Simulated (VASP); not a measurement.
# GdSe (Fm-3m) in VASP: notebook, part 4 of 9

VASP 6.6.1.

## (34) Equation of state, PBE, collinear spin, ferromagnetic start, 23.30 Å³/atom

File INCAR:

```
PREC = Accurate
ENCUT = 400
EDIFF = 1E-6
ISMEAR = 0
SIGMA = 0.05
LREAL = False
LASPH = True
NELM = 100
ALGO = Normal
ISIF = 2
LWAVE = False
LCHARG = False
ISPIN = 2
MAGMOM = 7 0
LORBIT = 11
LMAXMIX = 6
GGA = PE
ADDGRID = False
```

File KPOINTS:

```
Automatic mesh
0
Gamma
  7 7 7
```

File POSCAR:

```
GdSe
1.0
    0.0000000000      2.8563515425      2.8563515425
    2.8563515425      0.0000000000      2.8563515425
    2.8563515425      2.8563515425      0.0000000000
Gd Se
1 1
Direct
    0.0000000000      0.0000000000      0.0000000000
    0.5000000000      0.5000000000      0.5000000000
```

Command:

```
cat potpaw_PBE.64/Gd/POTCAR potpaw_PBE.64/Se/POTCAR > POTCAR
mpirun -np 1 vasp_std > vasp.out
```

Run time: 58 s. Hardware: 1 thread of Intel Xeon Platinum 8488C (Sapphire Rapids), shared host; peak memory 0.19 GiB.

These settings aren't checked as converged: the numbers below hold their error.

Results:

| Property | Result |
| --- | --- |
| Free energy | -18.8352 eV |
| Pressure | 5.6 GPa |
| Band gap on the k mesh | none (metal or under the smearing width) |
| Net moment | 6.76 μB per cell |
| Site moments | Gd +6.62; Se -0.03 μB |
| Valence electrons inside the program's atomic spheres | Gd 15.29; Se 3.98 |

Caveat: the cutoff is under 1.25 times the usual one of these potentials, so pressure, stress and relaxed cells hold a basis-set (Pulay) error; spin-orbit coupling is left out, which moves the levels of the heavy elements; a cell with one magnetic atom can't hold antiferromagnetic order, which such compounds often take; without U or exact exchange the f levels are misplaced, which can shift volumes.

## (35) Equation of state, PBE, collinear spin, ferromagnetic start, 24.75 Å³/atom

INCAR is that of step 34.

KPOINTS is that of step 34.

File POSCAR:

```
GdSe
1.0
    0.0000000000      2.9140711651      2.9140711651
    2.9140711651      0.0000000000      2.9140711651
    2.9140711651      2.9140711651      0.0000000000
Gd Se
1 1
Direct
    0.0000000000      0.0000000000      0.0000000000
    0.5000000000      0.5000000000      0.5000000000
```

Command:

```
cat potpaw_PBE.64/Gd/POTCAR potpaw_PBE.64/Se/POTCAR > POTCAR
mpirun -np 1 vasp_std > vasp.out
```

Wall time 60 s (1 thread of Intel Xeon Platinum 8488C (Sapphire Rapids), shared host); peak memory 0.19 GiB.

The run converged, but some of its settings lie outside the range that counts as converged, so its numbers aren't taken as properties of the crystal.

Results:

| Quantity | Value |
| --- | --- |
| Free energy | -18.8969 eV |
| Pressure | 0.5 GPa |
| Band gap on the k mesh | none (metal or under the smearing width) |
| Net moment | 6.76 μB per cell |
| Site moments | Gd +6.61; Se -0.03 μB |
| Valence electrons inside the program's atomic spheres | Gd 15.26; Se 3.94 |

Caveat: the cutoff is under 1.25 times the usual one of these potentials, so pressure, stress and relaxed cells hold a basis-set (Pulay) error; spin-orbit coupling is left out, which moves the levels of the heavy elements; a cell with one magnetic atom can't hold antiferromagnetic order, which such compounds often take; without U or exact exchange the f levels are misplaced, which can shift volumes.

## (36) Equation of state, PBE, collinear spin, ferromagnetic start, 23.30 Å³/atom

Changes to INCAR since step 35:

```diff
@@ -1,3 +1,3 @@
 PREC = Accurate
-ENCUT = 400
+ENCUT = 550
 EDIFF = 1E-6
```

File KPOINTS:

```
Automatic mesh
0
Gamma
  6 6 6
```

File POSCAR:

```
GdSe
1.0
    0.0000000000      2.8563515425      2.8563515425
    2.8563515425      0.0000000000      2.8563515425
    2.8563515425      2.8563515425      0.0000000000
Gd Se
1 1
Direct
    0.0000000000      0.0000000000      0.0000000000
    0.5000000000      0.5000000000      0.5000000000
```

Potentials or basis: VASP PAW PBE potentials, release 64 (Gd, Se).

Command:

```
cat potpaw_PBE.64/Gd/POTCAR potpaw_PBE.64/Se/POTCAR > POTCAR
mpirun -np 1 vasp_std > vasp.out
```

Wall time 71 s (1 thread of Intel Xeon Platinum 8488C (Sapphire Rapids), shared host); peak memory 0.22 GiB.

These settings aren't checked as converged: the numbers below hold their error.

What came out:

- Free energy: -18.8629 eV
- Pressure: 6.0 GPa
- Band gap on the k mesh: none (metal or under the smearing width)
- Net moment: 6.86 μB per cell
- Site moments: Gd +6.66; Se -0.03 μB
- Valence electrons inside the program's atomic spheres: Gd 15.29; Se 3.98

Caveat: spin-orbit coupling is left out, which moves the levels of the heavy elements; a cell with one magnetic atom can't hold antiferromagnetic order, which such compounds often take; without U or exact exchange the f levels are misplaced, which can shift volumes.

## (37) Equation of state, PBE, collinear spin, ferromagnetic start, 24.75 Å³/atom

INCAR is that of step 36.

KPOINTS is that of step 36.

File POSCAR:

```
GdSe
1.0
    0.0000000000      2.9140711651      2.9140711651
    2.9140711651      0.0000000000      2.9140711651
    2.9140711651      2.9140711651      0.0000000000
Gd Se
1 1
Direct
    0.0000000000      0.0000000000      0.0000000000
    0.5000000000      0.5000000000      0.5000000000
```

Command:

```
cat potpaw_PBE.64/Gd/POTCAR potpaw_PBE.64/Se/POTCAR > POTCAR
mpirun -np 1 vasp_std > vasp.out
```

It took 66 s on 1 thread of Intel Xeon Platinum 8488C (Sapphire Rapids), shared host; peak memory 0.22 GiB.

These settings aren't checked as converged: the numbers below hold their error.

What came out:

- Free energy: -18.9237 eV
- Pressure: 0.9 GPa
- Band gap on the k mesh: none (metal or under the smearing width)
- Net moment: 6.84 μB per cell
- Site moments: Gd +6.65; Se -0.03 μB
- Valence electrons inside the program's atomic spheres: Gd 15.26; Se 3.94

Caveat: spin-orbit coupling is left out, which moves the levels of the heavy elements; a cell with one magnetic atom can't hold antiferromagnetic order, which such compounds often take; without U or exact exchange the f levels are misplaced, which can shift volumes.

## (38) Equation of state, PBE, collinear spin, ferromagnetic start, 23.30 Å³/atom

Changes to INCAR since step 37:

```diff
@@ -1,3 +1,3 @@
 PREC = Accurate
-ENCUT = 550
+ENCUT = 450
 EDIFF = 1E-6
```

File KPOINTS:

```
Automatic mesh
0
Gamma
  7 7 7
```

File POSCAR:

```
GdSe
1.0
    0.0000000000      2.8563515425      2.8563515425
    2.8563515425      0.0000000000      2.8563515425
    2.8563515425      2.8563515425      0.0000000000
Gd Se
1 1
Direct
    0.0000000000      0.0000000000      0.0000000000
    0.5000000000      0.5000000000      0.5000000000
```

Command:

```
cat potpaw_PBE.64/Gd/POTCAR potpaw_PBE.64/Se/POTCAR > POTCAR
mpirun -np 1 vasp_std > vasp.out
```

It took 59 s on 1 thread of Intel Xeon Platinum 8488C (Sapphire Rapids), shared host; peak memory 0.19 GiB.

The run converged, but some of its settings lie outside the range that counts as converged, so its numbers aren't taken as properties of the crystal.

Results:

- Free energy: -18.8485 eV
- Pressure: 5.8 GPa
- Band gap on the k mesh: none (metal or under the smearing width)
- Net moment: 6.75 μB per cell
- Site moments: Gd +6.62; Se -0.03 μB
- Valence electrons inside the program's atomic spheres: Gd 15.30; Se 3.98

Caveat: spin-orbit coupling is left out, which moves the levels of the heavy elements; a cell with one magnetic atom can't hold antiferromagnetic order, which such compounds often take; without U or exact exchange the f levels are misplaced, which can shift volumes.

## (39) Equation of state, PBE, collinear spin, ferromagnetic start, 24.75 Å³/atom

INCAR is that of step 38.

KPOINTS is that of step 38.

File POSCAR:

```
GdSe
1.0
    0.0000000000      2.9140711651      2.9140711651
    2.9140711651      0.0000000000      2.9140711651
    2.9140711651      2.9140711651      0.0000000000
Gd Se
1 1
Direct
    0.0000000000      0.0000000000      0.0000000000
    0.5000000000      0.5000000000      0.5000000000
```

Potentials or basis: VASP PAW PBE potentials, release 64 (Gd, Se).

Command:

```
cat potpaw_PBE.64/Gd/POTCAR potpaw_PBE.64/Se/POTCAR > POTCAR
mpirun -np 1 vasp_std > vasp.out
```

Run time: 81 s. Hardware: 1 thread of Intel Xeon Platinum 8488C (Sapphire Rapids), shared host; peak memory 0.21 GiB.

The run converged, but some of its settings lie outside the range that counts as converged, so its numbers aren't taken as properties of the crystal.

What came out:

```
Free energy                                           : -18.9103 eV
Pressure                                              : 0.7 GPa
Band gap on the k mesh                                : none (metal or under the smearing width)
Net moment                                            : 6.76 μB per cell
Site moments                                          : Gd +6.61; Se -0.03 μB
Valence electrons inside the program's atomic spheres : Gd 15.26; Se 3.94
```

Caveat: spin-orbit coupling is left out, which moves the levels of the heavy elements; a cell with one magnetic atom can't hold antiferromagnetic order, which such compounds often take; without U or exact exchange the f levels are misplaced, which can shift volumes.

## (40) Equation of state, PBE, collinear spin, ferromagnetic start, 23.30 Å³/atom

Changes to INCAR since step 39:

```diff
@@ -4,3 +4,3 @@
 ISMEAR = 0
-SIGMA = 0.05
+SIGMA = 0.5
 LREAL = False
```

KPOINTS is that of step 39.

File POSCAR:

```
GdSe
1.0
    0.0000000000      2.8563515425      2.8563515425
    2.8563515425      0.0000000000      2.8563515425
    2.8563515425      2.8563515425      0.0000000000
Gd Se
1 1
Direct
    0.0000000000      0.0000000000      0.0000000000
    0.5000000000      0.5000000000      0.5000000000
```

Command:

```
cat potpaw_PBE.64/Gd/POTCAR potpaw_PBE.64/Se/POTCAR > POTCAR
mpirun -np 1 vasp_std > vasp.out
```

Run time: 57 s. Hardware: 1 thread of Intel Xeon Platinum 8488C (Sapphire Rapids), shared host; peak memory 0.19 GiB.

The run converged, but some of its settings lie outside the range that counts as converged, so its numbers aren't taken as properties of the crystal.

Results:

```yaml
Free_energy: -18.9617 eV
Pressure: 6.7 GPa
Band_gap_on_the_k_mesh: none (metal or under the smearing width)
Net_moment: 6.78 μB per cell
Site_moments: Gd +6.59; Se -0.03 μB
Valence_electrons_inside_the_program's_atomic_spheres: Gd 15.32; Se 3.98
```

Caveat: spin-orbit coupling is left out, which moves the levels of the heavy elements; a cell with one magnetic atom can't hold antiferromagnetic order, which such compounds often take; without U or exact exchange the f levels are misplaced, which can shift volumes.

## (41) Equation of state, PBE, collinear spin, ferromagnetic start, 24.75 Å³/atom

INCAR is that of step 40.

KPOINTS is that of step 40.

File POSCAR:

```
GdSe
1.0
    0.0000000000      2.9140711651      2.9140711651
    2.9140711651      0.0000000000      2.9140711651
    2.9140711651      2.9140711651      0.0000000000
Gd Se
1 1
Direct
    0.0000000000      0.0000000000      0.0000000000
    0.5000000000      0.5000000000      0.5000000000
```

Command:

```
cat potpaw_PBE.64/Gd/POTCAR potpaw_PBE.64/Se/POTCAR > POTCAR
mpirun -np 1 vasp_std > vasp.out
```

Wall time 77 s (1 thread of Intel Xeon Platinum 8488C (Sapphire Rapids), shared host); peak memory 0.21 GiB.

The run converged, but some of its settings lie outside the range that counts as converged, so its numbers aren't taken as properties of the crystal.

Results:

| Quantity | Value |
| --- | --- |
| Free energy | -19.0418 eV |
| Pressure | 1.8 GPa |
| Band gap on the k mesh | none (metal or under the smearing width) |
| Net moment | 6.77 μB per cell |
| Site moments | Gd +6.58; Se -0.03 μB |
| Valence electrons inside the program's atomic spheres | Gd 15.29; Se 3.95 |

Caveat: spin-orbit coupling is left out, which moves the levels of the heavy elements; a cell with one magnetic atom can't hold antiferromagnetic order, which such compounds often take; without U or exact exchange the f levels are misplaced, which can shift volumes.

## (42) Equation of state, PBE, collinear spin, ferromagnetic start, 23.30 Å³/atom

Changes to INCAR since step 41:

```diff
@@ -4,3 +4,3 @@
 ISMEAR = 0
-SIGMA = 0.5
+SIGMA = 0.2
 LREAL = False
```

KPOINTS is that of step 41.

File POSCAR:

```
GdSe
1.0
    0.0000000000      2.8563515425      2.8563515425
    2.8563515425      0.0000000000      2.8563515425
    2.8563515425      2.8563515425      0.0000000000
Gd Se
1 1
Direct
    0.0000000000      0.0000000000      0.0000000000
    0.5000000000      0.5000000000      0.5000000000
```

Potentials or basis: VASP PAW PBE potentials, release 64 (Gd, Se).

Command:

```
cat potpaw_PBE.64/Gd/POTCAR potpaw_PBE.64/Se/POTCAR > POTCAR
mpirun -np 1 vasp_std > vasp.out
```

It took 59 s on 1 thread of Intel Xeon Platinum 8488C (Sapphire Rapids), shared host; peak memory 0.19 GiB.

The run converged, but some of its settings lie outside the range that counts as converged, so its numbers aren't taken as properties of the crystal.

What came out:

```
Free energy                                           : -18.8669 eV
Pressure                                              : 5.9 GPa
Band gap on the k mesh                                : none (metal or under the smearing width)
Net moment                                            : 6.78 μB per cell
Site moments                                          : Gd +6.62; Se -0.03 μB
Valence electrons inside the program's atomic spheres : Gd 15.30; Se 3.98
```

Caveat: spin-orbit coupling is left out, which moves the levels of the heavy elements; a cell with one magnetic atom can't hold antiferromagnetic order, which such compounds often take; without U or exact exchange the f levels are misplaced, which can shift volumes.

## (43) Equation of state, PBE, collinear spin, ferromagnetic start, 24.75 Å³/atom

INCAR is that of step 42.

KPOINTS is that of step 42.

File POSCAR:

```
GdSe
1.0
    0.0000000000      2.9140711651      2.9140711651
    2.9140711651      0.0000000000      2.9140711651
    2.9140711651      2.9140711651      0.0000000000
Gd Se
1 1
Direct
    0.0000000000      0.0000000000      0.0000000000
    0.5000000000      0.5000000000      0.5000000000
```

Command:

```
cat potpaw_PBE.64/Gd/POTCAR potpaw_PBE.64/Se/POTCAR > POTCAR
mpirun -np 1 vasp_std > vasp.out
```

Run time: 77 s. Hardware: 1 thread of Intel Xeon Platinum 8488C (Sapphire Rapids), shared host; peak memory 0.21 GiB.

These settings aren't checked as converged: the numbers below hold their error.

What came out:

| Item | Value |
| --- | --- |
| Free energy | -18.9312 eV |
| Pressure | 0.9 GPa |
| Band gap on the k mesh | none (metal or under the smearing width) |
| Net moment | 6.78 μB per cell |
| Site moments | Gd +6.61; Se -0.03 μB |
| Valence electrons inside the program's atomic spheres | Gd 15.27; Se 3.94 |

Caveat: spin-orbit coupling is left out, which moves the levels of the heavy elements; a cell with one magnetic atom can't hold antiferromagnetic order, which such compounds often take; without U or exact exchange the f levels are misplaced, which can shift volumes.

## (44) Equation of state, PBE, collinear spin, ferromagnetic start, 23.30 Å³/atom

Changes to INCAR since step 43:

```diff
@@ -4,3 +4,3 @@
 ISMEAR = 0
-SIGMA = 0.2
+SIGMA = 0.01
 LREAL = False
```

KPOINTS is that of step 43.

File POSCAR:

```
GdSe
1.0
    0.0000000000      2.8563515425      2.8563515425
    2.8563515425      0.0000000000      2.8563515425
    2.8563515425      2.8563515425      0.0000000000
Gd Se
1 1
Direct
    0.0000000000      0.0000000000      0.0000000000
    0.5000000000      0.5000000000      0.5000000000
```

Command:

```
cat potpaw_PBE.64/Gd/POTCAR potpaw_PBE.64/Se/POTCAR > POTCAR
mpirun -np 1 vasp_std > vasp.out
```

It took 55 s on 1 thread of Intel Xeon Platinum 8488C (Sapphire Rapids), shared host; peak memory 0.2 GiB.

The run converged, but some of its settings lie outside the range that counts as converged, so its numbers aren't taken as properties of the crystal.

Results:

* Free energy: -18.8471 eV
* Pressure: 5.7 GPa
* Band gap on the k mesh: none (metal or under the smearing width)
* Net moment: 6.75 μB per cell
* Site moments: Gd +6.62; Se -0.03 μB
* Valence electrons inside the program's atomic spheres: Gd 15.29; Se 3.98

Caveat: spin-orbit coupling is left out, which moves the levels of the heavy elements; a cell with one magnetic atom can't hold antiferromagnetic order, which such compounds often take; without U or exact exchange the f levels are misplaced, which can shift volumes.

## (45) Equation of state, PBE, collinear spin, ferromagnetic start, 24.75 Å³/atom

INCAR is that of step 44.

KPOINTS is that of step 44.

File POSCAR:

```
GdSe
1.0
    0.0000000000      2.9140711651      2.9140711651
    2.9140711651      0.0000000000      2.9140711651
    2.9140711651      2.9140711651      0.0000000000
Gd Se
1 1
Direct
    0.0000000000      0.0000000000      0.0000000000
    0.5000000000      0.5000000000      0.5000000000
```

Potentials or basis: VASP PAW PBE potentials, release 64 (Gd, Se).

Command:

```
cat potpaw_PBE.64/Gd/POTCAR potpaw_PBE.64/Se/POTCAR > POTCAR
mpirun -np 1 vasp_std > vasp.out
```

Wall time 64 s (1 thread of Intel Xeon Platinum 8488C (Sapphire Rapids), shared host); peak memory 0.21 GiB.

These settings aren't checked as converged: the numbers below hold their error.

What came out:

| Quantity | Value |
| --- | --- |
| Free energy | -18.9085 eV |
| Pressure | 0.7 GPa |
| Band gap on the k mesh | none (metal or under the smearing width) |
| Net moment | 6.75 μB per cell |
| Site moments | Gd +6.61; Se -0.03 μB |
| Valence electrons inside the program's atomic spheres | Gd 15.26; Se 3.94 |

Caveat: spin-orbit coupling is left out, which moves the levels of the heavy elements; a cell with one magnetic atom can't hold antiferromagnetic order, which such compounds often take; without U or exact exchange the f levels are misplaced, which can shift volumes.

## (46) Equation of state, PBE, collinear spin, ferromagnetic start, 23.30 Å³/atom

Changes to INCAR since step 45:

```diff
@@ -1,2 +1,2 @@
-PREC = Accurate
+PREC = Low
 ENCUT = 450
@@ -4,3 +4,3 @@
 ISMEAR = 0
-SIGMA = 0.01
+SIGMA = 0.05
 LREAL = False
```

KPOINTS is that of step 45.

File POSCAR:

```
GdSe
1.0
    0.0000000000      2.8563515425      2.8563515425
    2.8563515425      0.0000000000      2.8563515425
    2.8563515425      2.8563515425      0.0000000000
Gd Se
1 1
Direct
    0.0000000000      0.0000000000      0.0000000000
    0.5000000000      0.5000000000      0.5000000000
```

Command:

```
cat potpaw_PBE.64/Gd/POTCAR potpaw_PBE.64/Se/POTCAR > POTCAR
mpirun -np 1 vasp_std > vasp.out
```

It took 33 s on 1 thread of Intel Xeon Platinum 8488C (Sapphire Rapids), shared host; peak memory 0.15 GiB.

These settings aren't checked as converged: the numbers below hold their error.

Results:

| Quantity | Value |
| --- | --- |
| Free energy | -18.8499 eV |
| Pressure | 5.9 GPa |
| Band gap on the k mesh | none (metal or under the smearing width) |
| Net moment | 6.76 μB per cell |
| Site moments | Gd +6.62; Se -0.03 μB |
| Valence electrons inside the program's atomic spheres | Gd 15.30; Se 3.98 |

Caveat: spin-orbit coupling is left out, which moves the levels of the heavy elements; a cell with one magnetic atom can't hold antiferromagnetic order, which such compounds often take; without U or exact exchange the f levels are misplaced, which can shift volumes.

## (47) Equation of state, PBE, collinear spin, ferromagnetic start, 24.75 Å³/atom

INCAR is that of step 46.

KPOINTS is that of step 46.

File POSCAR:

```
GdSe
1.0
    0.0000000000      2.9140711651      2.9140711651
    2.9140711651      0.0000000000      2.9140711651
    2.9140711651      2.9140711651      0.0000000000
Gd Se
1 1
Direct
    0.0000000000      0.0000000000      0.0000000000
    0.5000000000      0.5000000000      0.5000000000
```

Command:

```
cat potpaw_PBE.64/Gd/POTCAR potpaw_PBE.64/Se/POTCAR > POTCAR
mpirun -np 1 vasp_std > vasp.out
```

It took 35 s on 1 thread of Intel Xeon Platinum 8488C (Sapphire Rapids), shared host; peak memory 0.15 GiB.

These settings aren't checked as converged: the numbers below hold their error.

Results:

```
Free energy                                           : -18.9127 eV
Pressure                                              : 0.8 GPa
Band gap on the k mesh                                : none (metal or under the smearing width)
Net moment                                            : 6.76 μB per cell
Site moments                                          : Gd +6.61; Se -0.03 μB
Valence electrons inside the program's atomic spheres : Gd 15.26; Se 3.94
```

Caveat: spin-orbit coupling is left out, which moves the levels of the heavy elements; a cell with one magnetic atom can't hold antiferromagnetic order, which such compounds often take; without U or exact exchange the f levels are misplaced, which can shift volumes.

(Continued in part 5 of 9.)
